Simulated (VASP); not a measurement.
# Hf5Pb (P4/mmm) in VASP: a series of runs

Hf5Pb is run at these levels: PBEsol; tasks: single point.

Program: VASP 6.6.1. These are calculated values, not measurements. Logs are shortened: lines on timing, memory, paths and dates and some standing lists are left out, and cuts for length are marked.

### 1 The cell of the first run

Symmetry: P4/mmm, No. 123, tetragonal system. Conventional cell: a = 3.239 Å, b = 3.239 Å, c = 13.720 Å, α = 90.00°, β = 90.00°, γ = 90.00°. Hf (site symmetry 4mm) has 12 Hf at 3.16 to 3.24 Å within 4.2 Å. Within 4.2 Å of Hf (site symmetry 4mm) lie 8 Hf at 3.16 to 3.24 Å and 4 Pb at 3.33 Å. Hf (site symmetry 4/mmm) has 12 Hf at 3.23 to 3.24 Å within 4.2 Å. Pb (site symmetry 4/mmm) has 4 Pb at 3.24 Å and 8 Hf at 3.33 Å within 4.3 Å.

### 2 Single point, PBEsol

INCAR reads:

```
SYSTEM = Hf5Pb
PREC = Accurate
ENCUT = 520
EDIFF = 1E-7
ISMEAR = 0
SIGMA = 0.1
LREAL = .FALSE.
LASPH = .TRUE.
NELM = 100
ALGO = Normal
ISIF = 2
LWAVE = .FALSE.
LCHARG = .FALSE.
GGA = PS
NBANDS = 41
```

KPOINTS reads:

```
Automatic mesh
0
G
  7 7 2
  0 0 0
```

POSCAR reads:

```
Hf5Pb
1.0
    3.2388856071      0.0000000000      0.0000000000
    0.0000000000      3.2388856071      0.0000000000
    0.0000000000      0.0000000000     13.7198156011
Hf Pb
5 1
Direct
    0.5000000000      0.5000000000      0.3344822800
    0.5000000000      0.5000000000      0.6655177200
    0.0000000000      0.0000000000      0.1759868000
    0.0000000000      0.0000000000      0.8240132000
    0.0000000000      0.0000000000      0.5000000000
    0.5000000000      0.5000000000      0.0000000000
```

Potentials or basis: VASP PAW PBE potentials, release 64 (Hf_pv, Pb_d).

On the command line:

```console
$ cat potpaw_PBE.64/Hf_pv/POTCAR potpaw_PBE.64/Pb_d/POTCAR > POTCAR
$ mpirun -np 1 vasp_std > vasp.out
```

OUTCAR:

```text
SYSTEM = Hf5Pb
   PREC = Accurate
   ENCUT = 520
   EDIFF = 1E-7
   ISMEAR = 0
   LREAL = .FALSE.
   LASPH = .TRUE.
   NELM = 100
   ISIF = 2
   GGA = PS

 ion  position               nearest neighbor table
   1  0.500  0.500  0.334-   3 3.16   3 3.16   3 3.16   3 3.16   5 3.23   5 3.23   5 3.23   5 3.23

   2  0.500  0.500  0.666-   4 3.16   4 3.16   4 3.16   4 3.16   5 3.23   5 3.23   5 3.23   5 3.23

   3  0.000  0.000  0.176-   1 3.16   1 3.16   1 3.16   1 3.16   6 3.33   6 3.33   6 3.33   6 3.33

   4  0.000  0.000  0.824-   2 3.16   2 3.16   2 3.16   2 3.16   6 3.33   6 3.33   6 3.33   6 3.33

   5  0.000  0.000  0.500-   1 3.23   2 3.23   1 3.23   2 3.23   1 3.23   2 3.23   1 3.23   2 3.23

   6  0.500  0.500  0.000-   3 3.33   4 3.33   3 3.33   4 3.33   3 3.33   4 3.33   3 3.33   4 3.33

  LATTYP: Found a simple tetragonal cell.
 ALAT       =     3.2388856071
 C/A-ratio  =     4.2359679425

  Lattice vectors:

 A1 = (   3.2388856071,   0.0000000000,   0.0000000000)
 A2 = (   0.0000000000,   3.2388856071,   0.0000000000)
 A3 = (   0.0000000000,   0.0000000000,  13.7198156011)

Analysis of symmetry for initial positions (statically):
=====================================================================
 Subroutine PRICEL returns:
 Original cell was already a primitive cell.

 Routine SETGRP: Setting up the symmetry group for a
 simple tetragonal supercell.

 Subroutine GETGRP returns: Found 16 space group operations
 (whereof 16 operations were pure point group operations)
 out of a pool of 16 trial point group operations.

The static configuration has the point symmetry D_4h.

Analysis of symmetry for dynamics (positions and initial velocities):
=====================================================================
 Subroutine PRICEL returns:
 Original cell was already a primitive cell.

 Routine SETGRP: Setting up the symmetry group for a
 simple tetragonal supercell.

 Subroutine GETGRP returns: Found 16 space group operations
 (whereof 16 operations were pure point group operations)
 out of a pool of 16 trial point group operations.

The dynamic configuration has the point symmetry D_4h.

 Subroutine INISYM returns: Found 16 space group operations
 (whereof 16 operations are pure point group operations),
 and found     1 'primitive' translations

----------------------------------------------------------------------------------------

                                     Primitive cell

  volume of cell :     143.9261

  direct lattice vectors                    reciprocal lattice vectors
     3.238885607  0.000000000  0.000000000     0.308748169  0.000000000  0.000000000
     0.000000000  3.238885607  0.000000000     0.000000000  0.308748169  0.000000000
     0.000000000  0.000000000 13.719815601     0.000000000  0.000000000  0.072887277

  length of vectors
     3.238885607  3.238885607 13.719815601     0.308748169  0.308748169  0.072887277

  position of ions in fractional coordinates (direct lattice)
     0.500000000  0.500000000  0.334482280
     0.500000000  0.500000000  0.665517720
     0.000000000  0.000000000  0.175986800
     0.000000000  0.000000000  0.824013200
     0.000000000  0.000000000  0.500000000
     0.500000000  0.500000000  0.000000000

  ion indices of the primitive-cell ions
   primitive index   ion index
                 1           1
                 2           2
                 3           3
                 4           4
                 5           5
                 6           6

----------------------------------------------------------------------------------------

 KPOINTS: Automatic mesh

Automatic generation of k-mesh.
 Grid dimensions read from file:
 generate k-points for:    7    7    2

 Generating k-lattice:

  Cartesian coordinates                     Fractional coordinates (reciprocal lattice)
     0.044106881  0.000000000  0.000000000     0.142857143  0.000000000  0.000000000
     0.000000000  0.044106881  0.000000000     0.000000000  0.142857143  0.000000000
     0.000000000  0.000000000  0.036443638     0.000000000  0.000000000  0.500000000

  Length of vectors
     0.044106881  0.044106881  0.036443638

  Shift w.r.t. Gamma in fractional coordinates (k-lattice)
     0.000000000  0.000000000  0.000000000

 Subroutine IBZKPT returns following result:
 ===========================================

 Found     20 irreducible k-points:

 Following reciprocal coordinates:
            Coordinates               Weight
  0.000000  0.000000  0.000000      1.000000
  0.142857  0.000000  0.000000      4.000000
  0.285714  0.000000  0.000000      4.000000
  0.428571  0.000000  0.000000      4.000000
  0.142857  0.142857  0.000000      4.000000
  0.285714  0.142857  0.000000      8.000000
[... 12 lines left out ...]
  0.428571  0.285714  0.500000      8.000000
  0.428571  0.428571  0.500000      4.000000
   k-points           NKPTS =     20   k-points in BZ     NKDIM =     20   number of bands    NBANDS=     41
   number of dos      NEDOS =    301   number of ions     NIONS =      6
   total plane-waves  NPLWV =  62208
   dimension x,y,z NGX =    24 NGY =   24 NGZ =  108
   dimension x,y,z NGXF=    48 NGYF=   48 NGZF=  216
   ions per type =               5   1
   NGX,Y,Z   is equivalent  to a cutoff of  12.32, 12.32, 13.09 a.u.
   NGXF,Y,Z  is equivalent  to a cutoff of  24.64, 24.64, 26.17 a.u.
 SYSTEM =  Hf5Pb
   PREC   = accura    normal or accurate (medium, high low for compatibility)
   ISTART =      0    job   : 0-new  1-cont  2-samecut
   ICHARG =      2    charge: 1-file 2-atom 10-const
   ISPIN  =      1    spin polarized calculation?
   LNONCOLLINEAR =      F non collinear calculations
   LSORBIT =      F    spin-orbit coupling
   LASPH  =      T    aspherical Exc in radial PAW
   ENCUT  =  520.0 eV  38.22 Ry    6.18 a.u.   6.02  6.02 25.51*2*pi/ulx,y,z
   NELM   =    100;   NELMIN=  2; NELMDL= -5     # of ELM steps
   EDIFF  = 0.1E-06   stopping-criterion for ELM
   LREAL  =      F    real-space projection
   EDIFFG = 0.1E-05   stopping-criterion for IOM
   NSW    =      0    number of steps for IOM
   IBRION =     -1    ionic relax: 0-MD 1-quasi-New 2-CG
   NFREE  =      0    steps in history (QN), initial steepest desc. (CG)
   ISIF   =      2    stress and relaxation
   ISYM   =      2    0-nonsym 1-usesym 2-fastsym
   POTIM  = 0.5000    time-step for ionic-motion
   TEBEG  =    0.0;   TEEND  =   0.0 temperature during run
   PSTRESS=    0.0 pullay stress
   NELECT =      64.0000    total number of electrons
   NUPDOWN=      -1.0000    fix difference up-down
   EMIN   =  10.00;   EMAX   =-10.00  energy-range for DOS
   EFERMI =   0.00;   METHOD = LEGACY
   ISMEAR =     0;   SIGMA  =   0.10  broadening in eV -4-tet -1-fermi 0-gaus
   EFERMI_NEDOS =   21; number of points for ismear=-14 and -15
   IALGO  =     38    algorithm
   IMIX   =      4    mixing-type and parameters
     AMIX     =   0.40;   BMIX     =  1.00
     AMIX_MAG =   1.60;   BMIX_MAG =  1.00
  volume/ion in A,a.u.               =      23.99       161.88
  Fermi-wavevector in a.u.,A,eV,Ry     =   1.249554  2.361314 21.243932  1.561385
  Thomas-Fermi vector in A             =   2.383589
   LORBIT       =      0    0 simple, 1 ext, 2 COOP (PROOUT), +10 PAW based schemes
   GGA     = PS    functional components
   LHFCALC =     F    Hartree Fock is set to
   AEXX    =    0.0000 exact exchange contribution
   IVDW    =     0    specifies the selected vdW correction
   LEPSILON=     F    determine dielectric tensor
   LRPA    =     F    only Hartree local field effects (RPA)
 non-spin polarized calculation
 Gauss-broadening in eV      SIGMA  =   0.10
  energy-cutoff  :      520.00
  volume of cell :      143.93
 maximum number of plane-waves:      3906
   NGX = 13   NGY = 13   NGZ = 51

 number of electron      64.0000021 magnetization

 Free energy of the ion-electron system (eV)
  ---------------------------------------------------
  ext. energy  EPLUGINS =         0.00000000
  ---------------------------------------------------
  free energy    TOTEN  =       -56.15127525 eV

  energy without entropy =      -56.11304540  energy(sigma->0) =      -56.13216033

 E-fermi :   5.2180     XC(G=0): -11.1432

 val. band max:        5.2091121446   @ k =   0.2857   0.1429   0.5000
 cond. band min:       5.2213653076   @ k =   0.2857   0.1429   0.0000
 fundamental gap:      0.0122531630
 Fermi energy:         5.2179866926

 k-point     1 :       0.0000    0.0000    0.0000
  band No.  band energies     occupation
      1     -25.8411      2.00000
      2     -25.8389      2.00000
      3     -25.5270      2.00000
      4     -25.5270      2.00000
      5     -25.5267      2.00000
      6     -25.5267      2.00000
[... 33 lines left out ...]
     40       7.9845      0.00000
     41       7.9845      0.00000

 k-point     2 :       0.1429    0.0000    0.0000
  band No.  band energies     occupation
      1     -25.8311      2.00000
      2     -25.8296      2.00000
      3     -25.6098      2.00000
      4     -25.6029      2.00000
      5     -25.5189      2.00000
      6     -25.5186      2.00000
[... 33 lines left out ...]
     40       7.6093      0.00000
     41       7.9145      0.00000

 k-point     3 :       0.2857    0.0000    0.0000
  band No.  band energies     occupation
      1     -25.8200      2.00000
      2     -25.8150      2.00000
      3     -25.7621      2.00000
      4     -25.7591      2.00000
      5     -25.5004      2.00000
      6     -25.5003      2.00000
[... 33 lines left out ...]
     40       7.1524      0.00000
     41       7.3652      0.00000

 k-point     4 :       0.4286    0.0000    0.0000
  band No.  band energies     occupation
      1     -25.8808      2.00000
      2     -25.8764      2.00000
      3     -25.8219      2.00000
      4     -25.8154      2.00000
      5     -25.4856      2.00000
      6     -25.4854      2.00000
[... 649 lines left out ...]
     40       7.3141      0.00000
     41       8.1970      0.00000

 k-point    19 :       0.4286    0.2857    0.5000
  band No.  band energies     occupation
      1     -25.8437      2.00000
      2     -25.8437      2.00000
      3     -25.7704      2.00000
      4     -25.7680      2.00000
      5     -25.7041      2.00000
      6     -25.7038      2.00000
[... 33 lines left out ...]
     40       7.4522      0.00000
     41       8.2741      0.00000

 k-point    20 :       0.4286    0.4286    0.5000
  band No.  band energies     occupation
      1     -25.8338      2.00000
      2     -25.8326      2.00000
      3     -25.8320      2.00000
      4     -25.8295      2.00000
      5     -25.7216      2.00000
      6     -25.7197      2.00000
[... 33 lines left out ...]
     40       7.5617      0.00000
     41       8.9286      0.00000

------------------------ aborting loop because EDIFF is reached ----------------------------------------

  FORCE on cell =-STRESS in cart. coord.  units (eV):
  Direction    XX          YY          ZZ          XY          YZ          ZX
  --------------------------------------------------------------------------------------
  -------------------------------------------------------------------------------------
  Total       -6.9199946     -6.9199946     -6.0154219      0.0000000      0.0000000      0.0000000
  in kB      -77.0330063    -77.0330063    -66.9633519      0.0000000      0.0000000      0.0000000
  external PRESSURE =     -73.6764548 kB  Pullay stress =       0.0000000 kB

 VOLUME and BASIS-vectors are now :
 -----------------------------------------------------------------------------
  energy-cutoff  :      520.00
  volume of cell :      143.93
      direct lattice vectors                 reciprocal lattice vectors
     3.238885607  0.000000000  0.000000000     0.308748169  0.000000000  0.000000000
     0.000000000  3.238885607  0.000000000     0.000000000  0.308748169  0.000000000
     0.000000000  0.000000000 13.719815601     0.000000000  0.000000000  0.072887277

 POSITION                                       TOTAL-FORCE (eV/Angst)
 -----------------------------------------------------------------------------------
      1.61944      1.61944      4.58904         0.000000      0.000000      0.013913
      1.61944      1.61944      9.13078         0.000000     -0.000000     -0.013913
      0.00000      0.00000      2.41451         0.000000      0.000000      0.371252
      0.00000      0.00000     11.30531        -0.000000     -0.000000     -0.371252
      0.00000      0.00000      6.85991         0.000000     -0.000000      0.000000
      1.61944      1.61944      0.00000         0.000000     -0.000000      0.000000
 -----------------------------------------------------------------------------------
    total drift:                                0.000000     -0.000000     -0.000000

  FREE ENERGIE OF THE ION-ELECTRON SYSTEM (eV)
  ---------------------------------------------------
  free  energy   TOTEN  =       -56.1512752520 eV

  energy  without entropy=      -56.1130453987  energy(sigma->0) =      -56.13216033
```

Run time: 2.1 min. Hardware: 1 thread of Intel Xeon Platinum 8488C (Sapphire Rapids), shared host; peak memory 0.27 GiB.

What came out:

| Quantity | Value |
| --- | --- |
| Free energy | -56.1513 eV |
| Pressure | -7.4 GPa |
| Largest force | 0.371 eV/Å |
| Band gap on the k mesh | zero (band 32 reaches 6.32 eV, above the bottom of band 33 at 4.51 eV) |

Forces in eV/Å, atoms in the order of the input:
```
Hf   0.000  0.000  0.014
Hf   0.000  0.000 -0.014
Hf   0.000  0.000  0.371
Hf   0.000  0.000 -0.371
Hf   0.000  0.000  0.000
Pb   0.000  0.000  0.000
```

Caveat: the PAW data sets were made with another functional, which shifts forces and pressure a little; spin-orbit coupling is left out, which moves the levels of the heavy elements.

### 3 Single point, PBEsol

This run uses another cell than the first one, of 24.56 Å³/atom, 1.024 times its volume.

INCAR reads:

```
PREC     = Accurate       # precision mode
ENCUT    = 520            # plane-wave cutoff, eV
EDIFF    = 1E-7           # SCF threshold, eV
ISMEAR   = 0              # smearing method
SIGMA    = 0.1            # smearing width, eV
LREAL    = F              # projectors in reciprocal space
LASPH    = T              # aspherical terms in the spheres
NELM     = 80             # most SCF steps
ALGO     = Normal         # electronic algorithm
ISIF     = 2              # what is computed and relaxed
LWAVE    = F              # write WAVECAR
LCHARG   = F              # write CHGCAR
GGA      = PS             # functional
NBANDS   = 41             # bands
```

KPOINTS reads:

```
Automatic mesh
0
Gamma
  7 7 2
```

POSCAR, as its differences from that of step 2:

```diff
@@ -2,5 +2,5 @@
 1.0
-    3.2388856071      0.0000000000      0.0000000000
-    0.0000000000      3.2388856071      0.0000000000
-    0.0000000000      0.0000000000     13.7198156011
+    3.2643896935      0.0000000000      0.0000000000
+    0.0000000000      3.2643896935      0.0000000000
+    0.0000000000      0.0000000000     13.8278500933
 Hf Pb
```

Potentials or basis: VASP PAW PBE potentials, release 64 (Hf_pv, Pb_d).

On the command line:

```console
$ cat potpaw_PBE.64/Hf_pv/POTCAR potpaw_PBE.64/Pb_d/POTCAR > POTCAR
$ mpirun -np 1 vasp_std > vasp.out
```

OUTCAR:

```text
PREC = Accurate
   ENCUT = 520
   EDIFF = 1E-7
   ISMEAR = 0
   LREAL = F
   LASPH = T
   NELM = 80
   ISIF = 2
   GGA = PS

 ion  position               nearest neighbor table
   1  0.500  0.500  0.334-   3 3.18   3 3.18   3 3.18   3 3.18   5 3.25   5 3.25   5 3.25   5 3.25

   2  0.500  0.500  0.666-   4 3.18   4 3.18   4 3.18   4 3.18   5 3.25   5 3.25   5 3.25   5 3.25

   3  0.000  0.000  0.176-   1 3.18   1 3.18   1 3.18   1 3.18   6 3.35   6 3.35   6 3.35   6 3.35

   4  0.000  0.000  0.824-   2 3.18   2 3.18   2 3.18   2 3.18   6 3.35   6 3.35   6 3.35   6 3.35

   5  0.000  0.000  0.500-   1 3.25   2 3.25   1 3.25   2 3.25   1 3.25   2 3.25   1 3.25   2 3.25
[... 1083 lines left out ...]
  Total       -8.7080709     -8.7080709     -7.8187139      0.0000000      0.0000000     -0.0000000
  in kB      -94.6834079    -94.6834079    -85.0133729      0.0000000      0.0000000     -0.0000000
  external PRESSURE =     -91.4600629 kB  Pullay stress =       0.0000000 kB

 VOLUME and BASIS-vectors are now :
 -----------------------------------------------------------------------------
  energy-cutoff  :      520.00
  volume of cell :      147.35
      direct lattice vectors                 reciprocal lattice vectors
     3.264389694  0.000000000  0.000000000     0.306335975  0.000000000  0.000000000
     0.000000000  3.264389694  0.000000000     0.000000000  0.306335975  0.000000000
     0.000000000  0.000000000 13.827850093     0.000000000  0.000000000  0.072317822

 POSITION                                       TOTAL-FORCE (eV/Angst)
 -----------------------------------------------------------------------------------
      1.63219      1.63219      4.62517         0.000000      0.000000     -0.022439
      1.63219      1.63219      9.20268         0.000000      0.000000      0.022439
      0.00000      0.00000      2.43352         0.000000     -0.000000      0.445355
      0.00000      0.00000     11.39433        -0.000000      0.000000     -0.445355
      0.00000      0.00000      6.91393         0.000000     -0.000000      0.000000
      1.63219      1.63219      0.00000         0.000000     -0.000000      0.000000
 -----------------------------------------------------------------------------------
    total drift:                                0.000000     -0.000000     -0.000000

  FREE ENERGIE OF THE ION-ELECTRON SYSTEM (eV)
  ---------------------------------------------------
  free  energy   TOTEN  =       -55.9751033041 eV

  energy  without entropy=      -55.9375477017  energy(sigma->0) =      -55.95632550
```

OSZICAR:

```text
N       E                     dE             d eps       ncg     rms          rms(c)
DAV:   1     0.441763269223E+03    0.44176E+03   -0.33508E+04  1640   0.157E+03
DAV:   2    -0.215585965013E+02   -0.46332E+03   -0.44271E+03  1765   0.422E+02
DAV:   3    -0.572605931817E+02   -0.35702E+02   -0.33501E+02  2148   0.959E+01
[... 14 lines left out ...]
DAV:  18    -0.559751138786E+02    0.97479E-05   -0.23406E-05  2390   0.221E-02    0.953E-02
DAV:  19    -0.559751066563E+02    0.72223E-05   -0.13013E-05  2159   0.169E-02    0.602E-02
DAV:  20    -0.559751030170E+02    0.36393E-05   -0.17889E-05  2455   0.193E-02    0.648E-03
DAV:  21    -0.559751032366E+02   -0.21966E-06   -0.23182E-06  2008   0.647E-03    0.575E-03
DAV:  22    -0.559751033041E+02   -0.67449E-07   -0.14173E-07  1494   0.180E-03
   1 F= -.55975103E+02 E0= -.55956326E+02  d E =-.375556E-01
```

stdout:

```text
POSCAR found type information on POSCAR HfPb
 POSCAR found :  2 types and       6 ions
 scaLAPACK will be used
 -----------------------------------------------------------------------------
|                                                                             |
|                                                                             |
|     You enforced a specific xc type in the INCAR file but a different       |
|     I HOPE YOU KNOW WHAT YOU ARE DOING!                                     |
|                                                                             |
 -----------------------------------------------------------------------------

 LDA part: xc-table for (Slater+PW92), standard interpolation
 POSCAR, INCAR and KPOINTS ok, starting setup
 FFT: planning ... GRIDC
 FFT: planning ... GRID_SOFT
 FFT: planning ... GRID
 WAVECAR not read
 entering main loop
```

Run time: 5.3 min. Hardware: 1 thread of Oxide Virtual Turin-like, shared host; peak memory 0.25 GiB.

Results:

| Quantity | Value |
| --- | --- |
| Free energy | -55.9751 eV |
| Pressure | -9.1 GPa |
| Largest force | 0.445 eV/Å |
| Band gap on the k mesh | zero (band 32 reaches 6.13 eV, above the bottom of band 33 at 4.34 eV) |

Forces on the atoms (eV/Å):
```
Hf   0.000  0.000 -0.022
Hf   0.000  0.000  0.022
Hf   0.000  0.000  0.445
Hf   0.000  0.000 -0.445
Hf   0.000  0.000  0.000
Pb   0.000  0.000  0.000
```

Caveat: the PAW data sets were made with another functional, which shifts forces and pressure a little; spin-orbit coupling is left out, which moves the levels of the heavy elements.

(Continued in part 2 of 2.)
